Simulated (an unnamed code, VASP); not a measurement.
# Cross-check of HfS2 between VASP and the unnamed code

Wanted: the spread between two codes on one cell, functional and k mesh. Of the first pair: The structure shown is the start of the unnamed-code relaxation below; VASP solves that cell, so the two are compared at the walk's first step.

Calculated with the unnamed code; plane waves, with VASP 6.6.1 beside it; PBEsol.

## 1. The structure

Symmetry: P-3m1, No. 164, trigonal system. The conventional cell has a = 3.575 Å, b = 3.575 Å, c = 5.917 Å, α = 90.00°, β = 90.00°, γ = 120.00°. Nearest to Hf lie 6 S at 2.52 Å. Nearest to S lie 3 Hf at 2.52 Å. Farther neighbours and most contacts between anions are not listed.

## 2. The unnamed code: relaxation, PBEsol

The unnamed code runs on its PAW soft_1 files.

The two programs are compared at the cell with which this relaxation starts, whose forces are those of its first step.

input.yaml reads:

```yaml
crystal:
  lattice:
    - [3.5750959095, 0.0, 0.0]
    - [-1.7875479547, 3.0961238786, 0.0]
    - [0.0, 0.0, 5.9169298448]
  atoms:
    - { symbol: Hf, position: [0.0, 0.0, 0.0] }
    - { symbol: S, position: [0.6666666667, 0.3333333333, 0.7563176825] }
    - { symbol: S, position: [0.3333333333, 0.6666666667, 0.2436823175] }
kpoints:
  mp_grid: { grid: [9, 9, 4] }
hamiltonian:
  xc: pbesol
  pseudopotentials: { kind: paw, paw: { folder: soft_1 }, xc_functional: pbe }
scf:
  occupations: { method: fixed }
output:
  forces: true
  stress: true
  eigenvalues: true
relax:
  adjacent_minimum: "off"
  f_tol: 0.001
  max_steps: 60
  cell: { stress_tol: 0.01, fix: [volume] }
```

On the command line:

```bash
$ dft run input.yaml --threads 4 --pin off --max-ram 15360MiB --backend cpu --events-out ev --progress --plain --runs-dir out
```

Numbers of over 12 decimals in the logs are rounded to 6 here.

The program printed:

```text
Engine: dft, aarch64-unknown-linux-gnu
Pseudopotentials: kind: paw
Pseudopotential: Hf, paw, valence charge 26, recommended cutoff 420 eV (normal), soft_1/Hf.paw
Pseudopotential: S, paw, valence charge 6, recommended cutoff 420 eV (normal), soft_1/S.paw
Functional definition: PBEsol
  exchange = pbesol_x
  correlation = pbesol_c
Crystal: 3 atoms, lattice volume = 65.494 Å³
Basis set: ecut = 420 eV, 1285 PW (Γ), exchange–correlation on 48×48×80 points (8 copies of the dense FFT grid, shifted against one another)
Bands: 23, of which v1, the nominal top of the filled ones, is band 19 counted from 1 (18 counted from 0)
Symmetry: 12 space group operations
Space group: P-3m1 (ITA 164), of the structure as read, at distance tolerance 4.0e-5 Å
k-points: 43 of 324
Non-local potential: Hf, projectors of the file, l = 0: 3, l = 1: 2, l = 2: 2, l = 3: 3
Non-local potential: S, projectors of the file, l = 0: 2, l = 1: 2, l = 2: 1
PAW form: soft (Blöchl's): semilocal exchange-correlation on the pseudo side does not see the compensation charge
PAW frozen core: Hf, regenerated for the run's functional, and the local potential with it (the file was generated under x = pbe(κ = 0.804, μ = 0.219515), c = pbe(β = 0.066725))
PAW frozen core: S, regenerated for the run's functional, and the local potential with it (the file was generated under x = pbe(κ = 0.804, μ = 0.219515), c = pbe(β = 0.066725))
PAW one-centre angular grid: Hf, 590 points (default); XC on 64 Gauss nodes
PAW one-centre angular grid: S, 110 points (default); XC on 64 Gauss nodes
Initial density: superposition of atomic densities (chi_scale 0.1, normalization cell, long waves kept (reshape's long-wave potential 0.08 eV rms))
Initial wavefunctions: pseudopotential atomic-orbital guess
Functional: x = pbesol(κ = 0.804, μ = 0.123457), c = pbesol(β = 0.046)
SCF iter   1: F=—  HF=-17375.220097 eV  |F-HF|=—  |Δ(HF+E_count)|=         —  Δρ=6.48e-2  dr2=8.71e0  ethr=3.10e-3  ⟨swp⟩=4.7  Hψ=3914  notcnv=0  defer=77
preconditioner: auto → Resta (q_TF=auto, 2.492 Å⁻¹)  ε∞=5.1  [insulator: Δε(μ)=0.330 eV  Ē_g=12.397 eV  n_scr=22 (ndim 8)  ℏωp=25.1 eV  f_vac=0.026  ε∞_Penn≈5.1]
SCF iter   2: F=—  HF=-17373.568789 eV  |F-HF|=—  |Δ(HF+E_count)|=    1.65e0  Δρ=2.36e-2  dr2=6.44e-1  ethr=3.10e-3  ⟨swp⟩=3.2  Hψ=2368  notcnv=0  defer=69
SCF iter   3: F=—  HF=-17373.376208 eV  |F-HF|=—  |Δ(HF+E_count)|=   1.93e-1  Δρ=1.19e-2  dr2=1.43e-1  ethr=1.69e-3  ⟨swp⟩=2.0  Hψ=1719  notcnv=0  defer=80
SCF iter   4: F=—  HF=-17373.343055 eV  |F-HF|=—  |Δ(HF+E_count)|=   3.32e-2  Δρ=5.67e-3  dr2=2.35e-2  ethr=3.75e-4  ⟨swp⟩=2.0  Hψ=1898  notcnv=0  defer=80
SCF iter   5: F=—  HF=-17373.341989 eV  |F-HF|=—  |Δ(HF+E_count)|=   1.07e-3  Δρ=1.90e-3  dr2=2.67e-3  ethr=6.18e-5  ⟨swp⟩=2.0  Hψ=1710  notcnv=0  defer=83
SCF iter   6: F=—  HF=-17373.342932 eV  |F-HF|=—  |Δ(HF+E_count)|=   9.43e-4  Δρ=4.45e-4  dr2=1.76e-4  ethr=7.04e-6  ⟨swp⟩=2.0  Hψ=1695  notcnv=0  defer=83
SCF iter   7: F=—  HF=-17373.343162 eV  |F-HF|=—  |Δ(HF+E_count)|=   2.29e-4  Δρ=1.14e-4  dr2=1.68e-5  ethr=4.63e-7  ⟨swp⟩=2.0  Hψ=1811  notcnv=0  defer=63
SCF iter   8: F=—  HF=-17373.343169 eV  |F-HF|=—  |Δ(HF+E_count)|=   7.30e-6  Δρ=2.86e-5  dr2=5.82e-7  ethr=4.43e-8  ⟨swp⟩=2.0  Hψ=1631  notcnv=0  defer=34
SCF iter   9: F=-17373.343170 eV  HF=-17373.343170 eV  |F-HF|=8.06e-8  |Δ(HF+E_count)|=   8.89e-7  Δρ=8.54e-6  dr2=6.28e-8  ethr=2.63e-10  ⟨swp⟩=10.7  Hψ=6050  notcnv=0
SCF 1 converged in 9 iterations: F = -17373.343170 eV  dr2 = 6.28e-8
  greatest PAW one-centre occupation: 0.998 electrons in one spin orbital (limit 2), on the Hf atom at site 0 (counted from 0), in its partial waves of l = 0
relax step   1: F+E_penalty+E_count = -17373.34316988 eV  Δ(F+E_penalty+E_count) = +0.000e0 eV  max|allowed force component| = 1.922e-1 eV/Å  Δτ_max = 0.0000 Å  P = +1.554 GPa  Ω = 65.494 Å³  fix = [volume]  reactions: volume +1.554 GPa  (9 SCF iters, dr2 threshold 1.00e-7 eV, accepted)
[...]
relax step   2: F+E_penalty+E_count = -17373.34515357 eV  Δ(F+E_penalty+E_count) = -1.984e-3 eV  max|allowed force component| = 1.578e-1 eV/Å  Δτ_max = 0.0316 Å  P = -0.466 GPa  Ω = 65.494 Å³  energy of the carried Pulay correction = -1.101e-17 eV  fix = [volume]  reactions: volume -0.466 GPa  (6 SCF iters, dr2 threshold 3.00e-7 eV, accepted)
[...]
relax step   3: F+E_penalty+E_count = -17373.34716378 eV  Δ(F+E_penalty+E_count) = -2.010e-3 eV  max|allowed force component| = 8.729e-5 eV/Å  Δτ_max = 0.0120 Å  P = +0.231 GPa  Ω = 65.494 Å³  energy of the carried Pulay correction = -1.926e-17 eV  fix = [volume]  reactions: volume +0.231 GPa  (5 SCF iters, dr2 threshold 3.00e-7 eV, accepted)
[...]
relax step   4: F+E_penalty+E_count = -17373.34717491 eV  Δ(F+E_penalty+E_count) = -1.113e-5 eV  max|allowed force component| = 2.025e-4 eV/Å  Δτ_max = 0.0004 Å  P = +0.265 GPa  Ω = 65.494 Å³  fix = [volume]  reactions: volume +0.265 GPa  (5 SCF iters, dr2 threshold 6.21e-9 eV, accepted)
[...]
relax step   5: F+E_penalty+E_count = -17373.34716790 eV  Δ(F+E_penalty+E_count) = +7.011e-6 eV  max|allowed force component| = 1.781e-4 eV/Å  Δτ_max = 0.0000 Å  P = +0.264 GPa  Ω = 65.494 Å³  fix = [volume]  reactions: volume +0.264 GPa  stress off target by 6.63e-4 GPa on what of the cell is left free  SCF on the basis re-selected at this cell (its energy is not comparable with the rows above)  (9 SCF iters)
basis re-selected at this cell: Δ(F+E_penalty+E_count) = +7.011e-6 eV, ΔP = -0.001 GPa vs the last step (what re-selecting the basis moved, of the pressure what is left beyond the Pulay correction that the steps carried, after the strain that the cell walked since its last selection, with what the two solves' SCF thresholds leave and, on support functions, any second-order correction that the steps lacked; it is no m [...]
SCF converged after 9 iterations
Free energy (F): -17373.347168 eV
Harris-Foulkes:  -17373.347168 eV  (|F-HF|=3.64e-12)
Internal energy: -17373.347168 eV  (E = F + TS)
E sigma→0 (E₀):  -17373.347168 eV
Fermi energy:    8.711900 eV
--- Per-component energies (eV) ---
  E_band       = -221.219200
  E_kinetic    = 617.211339
  E_local      = -9451.787866  (includes V_loc(G=0)·N_el)
  E_nonlocal   = 137.283111
  E_hartree    = 4488.811700
  E_xc         = -440.261784
  E_vxc        = -419.301203  (∫ρ·V_xc dr)
  E_paw        = -8761.525512  (= ΣΔE_a)
  E_vpaw       = -82.248054  (= ΣTr[D̂ρ^β])
  E_aug_tail   = 0.000089  (compensation charges beyond the density's cutoff)
  E_ewald      = -3964.453199
  E_core_change = 1.374955  (= ΣΔE_core)
  E_smearing   = -0.000000  (= −TS)
  E_closure    = 0.000000  (closes the sum)
  Σ components = -17373.347168   (vs F -17373.347168, Δ=0.00e0)
--- Forces (eV/Å), atoms counted from 1 ---
  atom   1  Hf     0.00000000     0.00000000     0.00000000
  atom   2  S     -0.00000000     0.00000000    -0.00017807
  atom   3  S      0.00000000    -0.00000000     0.00017807
  max |Σ_I F_I| component: 1.85e-17 eV/Å
--- Stress (GPa, compression-positive) ---
        0.264201       0.000000       0.000000
        0.000000       0.264201      -0.000000
        0.000000      -0.000000       0.263207
  P = ⅓ Tr σ = 0.2639 GPa (2.639 kbar)
--- Band table (eV; the first three rows and the last of 43) ---
  k-point 0: bands = [... 15 lower, 5.8848, 8.6739, 8.6739, 8.7000, 10.6098, 10.6098, 11.1575, 14.0820]
  k-point 1: bands = [... 15 lower, 5.9053, 7.7612, 8.6019, 8.6019, 10.5870, 10.5870, 11.4057, 14.3016]
  k-point 2: bands = [... 15 lower, 5.9265, 6.7321, 8.5314, 8.5314, 10.5639, 10.5639, 11.5105, 14.5448]
  k-point 42: bands = [... 15 lower, 4.8725, 6.3838, 6.8010, 6.8010, 11.4692, 11.9556, 11.9556, 15.0155]
--- Relaxed structure (4 steps of the walk, 4 accepted, 1 SCFs on fresh bases) ---
  F+E_penalty+E_count = -17373.34716790 eV   max|allowed force component| = 1.781e-4 eV/Å   (the final SCF, on the basis selected at the relaxed cell)
  cell:  # Å, volume = 65.4941 Å³
    - [3.588127, -2.8972736689885117e-11, 2.4025207465437385e-19]
    - [-1.794064, 3.107409, 0]
    - [3.976270026830766e-19, 1.0654383425078259e-19, 5.874030]
  atoms:
    - { symbol: Hf, position: [0, 0, 0] }
    - { symbol: S, position: [0.666667, 0.333333, 0.753064] }
    - { symbol: S, position: [0.333333, 0.666667, 0.246936] }
```

Elapsed: 7.6 s, on 4 threads of Arm Neoverse V1, shared host; peak memory 0.4 GiB.

## 3. VASP: single point, PBEsol, start cell, pair 1

The same cell, functional and mesh now go to VASP, with its own data sets.

Lines of VASP's logs that name or quote its potential files are left out.

INCAR reads:

```
SYSTEM = HfS2
PREC = Accurate
ENCUT = 400
EDIFF = 1E-06
NELM = 120
ISMEAR = 0
SIGMA = 0.01
LREAL = .FALSE.
ALGO = Normal
GGA = PS
NBANDS = 17
LASPH = .TRUE.
LORBIT = 11
LWAVE = .FALSE.
LCHARG = .FALSE.
ISIF = 2
GGA_COMPAT = .FALSE.
EFERMI = MIDGAP
KPAR = 2
```

POSCAR reads:

```
HfS2
1.0
    3.5750960000      0.0000000000      0.0000000000
   -1.7875480000      3.0961240000      0.0000000000
    0.0000000000      0.0000000000      5.9169300000
Hf S
1 2
Direct
    0.0000000000      0.0000000000      0.0000000000
    0.6666666128      0.3333332257      0.7563177188
    0.3333333872      0.6666667743      0.2436822812
```

KPOINTS reads:

```
Automatic mesh
0
Gamma
9 9 4
0 0 0
```

PAW data sets: Hf_pv and S (PBE family, release 64).

On the command line:

```bash
$ mpirun -np 2 vasp_std
```

The program printed:

```text
[banner, memory and clock lines left out]
running    2 mpi-ranks, on    1 nodes
 distrk:  each k-point on    1 cores,    2 groups
 distr:  one band on    1 cores,    1 groups

 POSCAR found type information on POSCAR HfS
 POSCAR found :  2 types and       3 ions
|                                                                             |
|               ----> ADVICE to this user running VASP <----                  |
|                                                                             |
|     You enforced a specific xc type in the INCAR file but a different       |
|     [... a line on the potential file left out ...]
|     I HOPE YOU KNOW WHAT YOU ARE DOING!                                     |
|                                                                             |

 LDA part: xc-table for (Slater+PW92), standard interpolation
 POSCAR, INCAR and KPOINTS ok, starting setup
 FFT: planning ... GRIDC
 FFT: planning ... GRID_SOFT
 FFT: planning ... GRID
 WAVECAR not read
 entering main loop
       N       E                     dE             d eps       ncg     rms          rms(c)
DAV:   1     0.758818664475E+02    0.75882E+02   -0.96043E+03  1478   0.937E+02
DAV:   2    -0.213023227983E+02   -0.97184E+02   -0.94536E+02  1953   0.213E+02
DAV:   3    -0.256009973142E+02   -0.42987E+01   -0.42860E+01  1874   0.411E+01
DAV:   4    -0.256522741013E+02   -0.51277E-01   -0.51251E-01  2055   0.526E+00
DAV:   5    -0.256532666084E+02   -0.99251E-03   -0.99230E-03  2015   0.667E-01    0.536E+01
DAV:   6    -0.241814188485E+02    0.14718E+01   -0.39511E+00  1704   0.976E+00    0.385E+01
DAV:   7    -0.241283655308E+02    0.53053E-01   -0.16682E+00  1962   0.745E+00    0.329E+00
DAV:   8    -0.240642942366E+02    0.64071E-01   -0.28099E-01  1733   0.309E+00    0.198E+00
DAV:   9    -0.240614637086E+02    0.28305E-02   -0.30306E-02  1913   0.102E+00    0.687E-01
DAV:  10    -0.240615587395E+02   -0.95031E-04   -0.26640E-03  1824   0.282E-01    0.325E-01
DAV:  11    -0.240616072089E+02   -0.48469E-04   -0.22826E-04  1923   0.950E-02    0.266E-01
DAV:  12    -0.240615857720E+02    0.21437E-04   -0.76006E-05  1688   0.481E-02    0.254E-02
DAV:  13    -0.240615876137E+02   -0.18417E-05   -0.60818E-06  2002   0.152E-02    0.568E-03
DAV:  14    -0.240615877449E+02   -0.13122E-06   -0.28778E-07  1086   0.329E-03
   1 F= -.24061588E+02 E0= -.24061588E+02  d E =0.000000E+00
```

OUTCAR, selected parts (step 3):

```text
ion  position               nearest neighbor table
   1  0.000  0.000  0.000-   2 2.52   3 2.52   3 2.52   2 2.52   2 2.52   3 2.52
   2  0.667  0.333  0.756-   1 2.52   1 2.52   1 2.52
   3  0.333  0.667  0.244-   1 2.52   1 2.52   1 2.52

  LATTYP: Found a hexagonal cell.
 ALAT       =     3.5750960000
 C/A-ratio  =     1.6550408716

 Subroutine GETGRP returns: Found 12 space group operations
 (whereof 12 operations were pure point group operations)

The static configuration has the point symmetry D_3d.

 Found     43 irreducible k-points:

   k-points           NKPTS =     43   k-points in BZ     NKDIM =     43   number of bands    NBANDS=     17

   dimension x,y,z NGX =    24 NGY =   24 NGZ =   40
   dimension x,y,z NGXF=    48 NGYF=   48 NGZF=   80

   ENCUT  =  400.0 eV  29.40 Ry    5.42 a.u.   5.83  5.83  9.65*2*pi/ulx,y,z

   NELECT =      22.0000    total number of electrons

 k-points in reciprocal lattice and weights: Automatic mesh
   0.00000000  0.00000000  0.00000000       0.003
   0.11111111  0.00000000  0.00000000       0.019
   0.22222222  0.00000000  0.00000000       0.019
   0.33333333  0.00000000  0.00000000       0.019
   0.44444444  0.00000000  0.00000000       0.019
   0.11111111  0.11111111  0.00000000       0.019
   0.22222222  0.11111111  0.00000000       0.037
   0.33333333  0.11111111  0.00000000       0.037
   0.44444444  0.11111111  0.00000000       0.019
[...]
0.33333333  0.22222222  0.50000000       0.037
   0.33333333  0.33333333  0.50000000       0.006

 average (electrostatic) potential at core
       1 -38.6075       2 -87.1484       3 -87.1484

 E-fermi :   3.8455

 k-point     1 :       0.0000    0.0000    0.0000
  band No.  band energies     occupation
    ...
      7       0.5659      2.00000
      8       0.5659      2.00000
      9       3.3175      2.00000
     10       3.3668      2.00000
     11       3.3668      2.00000
     12       5.3279      0.00000
     13       5.3279      0.00000
     14       5.8888      0.00000
     15       8.9068      0.00000
     16       8.9068      0.00000
    ...

 k-point     2 :       0.1111    0.0000    0.0000
  band No.  band energies     occupation
    ...
      7       0.3677      2.00000
      8       0.6454      2.00000
      9       2.4470      2.00000
     10       2.9986      2.00000
     11       3.3608      2.00000
     12       5.3223      0.00000
     13       5.7681      0.00000
     14       6.1276      0.00000
     15       8.4473      0.00000
     16       8.8860      0.00000
    ...

 k-point     3 :       0.2222    0.0000    0.0000
  band No.  band energies     occupation
    ...
      7       0.0661      2.00000
      8       0.8112      2.00000
      9       0.9325      2.00000
     10       2.4511      2.00000
     11       3.0493      2.00000
     12       4.9987      0.00000
     13       6.4786      0.00000
     14       6.6680      0.00000
     15       8.7611      0.00000
     16       9.0637      0.00000
    ...

  Total        0.4702506      0.4702506      0.4094253      0.0000000      0.0000000      0.0000000
  in kB       11.5036979     11.5036982     10.0157331      0.0000000      0.0000000      0.0000000
  external PRESSURE =      11.0077097 kB  Pullay stress =       0.0000000 kB

  energy-cutoff  :      400.00
  volume of cell :       65.49
      direct lattice vectors                 reciprocal lattice vectors
     3.575096000  0.000000000  0.000000000     0.279712769  0.161492240  0.000000000
    -1.787548000  3.096124000  0.000000000     0.000000000  0.322984480  0.000000000
     0.000000000  0.000000000  5.916930000     0.000000000  0.000000000  0.169006563

 POSITION                                       TOTAL-FORCE (eV/Angst)
 -----------------------------------------------------------------------------------
      0.00000      0.00000      0.00000        -0.000000     -0.000000      0.000000
      1.78755      1.03204      4.47508        -0.000000     -0.000000     -0.140808
      0.00000      2.06408      1.44185         0.000000      0.000000      0.140808
 -----------------------------------------------------------------------------------
    total drift:                                0.000000      0.000000      0.000000

  FREE ENERGIE OF THE ION-ELECTRON SYSTEM (eV)
  ---------------------------------------------------
  free  energy   TOTEN  =       -24.0615877449 eV

  energy  without entropy=      -24.0615877449  energy(sigma->0) =      -24.06158774

 total charge
# of ion       s       p       d       tot
------------------------------------------
    1        0.319   6.564   1.505   8.387
    2        1.337   2.414   0.000   3.752
    3        1.337   2.414   0.000   3.752
--------------------------------------------------
tot          2.993  11.392   1.505  15.890

[... 3 further parts left out ...]
```

The run ends at a pressure of 1.10 GPa, with forces up to 0.14 eV/Å.

## 4. Differences

Known differences besides the potentials themselves: fixed occupations in the unnamed code, narrow Gaussian smearing in VASP; the data sets hold 38 valence electrons in the unnamed code (on its PAW soft_1 files) and 22 in VASP; the cutoff is 420 eV in the unnamed code and 400 eV in VASP; the unnamed code makes its cores anew for this functional, VASP keeps those of its PBE data sets. Total energies have different zeros and are not compared.

Forces (eV/Å; atoms numbered as in POSCAR):

```
atom       unnamed x, y, z          VASP x, y, z
 Hf1   0.000, 0.000, 0.000   0.000, 0.000, 0.000
  S2  0.000, 0.000, -0.192  0.000, 0.000, -0.141
  S3   0.000, 0.000, 0.192   0.000, 0.000, 0.141
```

The forces differ by 24 meV/Å r.m.s., which is 36.5 % of the r.m.s. force of 0.066 eV/Å (both taken over all components).

## 5. The unnamed code: relaxation, PBEsol

This run makes the geometry at which the two programs are then compared.

The structure compared here is the end of the unnamed-code relaxation.

This is the run of step 2 again, met here at its other cell.

(Continued in part 2 of 2.)

[Lines on the potential files, build, host, timing and source positions are cut from VASP's logs without a mark.]

[Logs are printed without paths, hosts, clocks, repeated set-up lines and the standing remarks that a program may print on its own settings, such as how far it seeks lower states.]

[Hosts, paths, dates, database ids (printed as entryN), source tags and the programs' standing remarks are cut or masked in the printed files.]

[VASP runs that did not converge can be left out without a line of their own.]
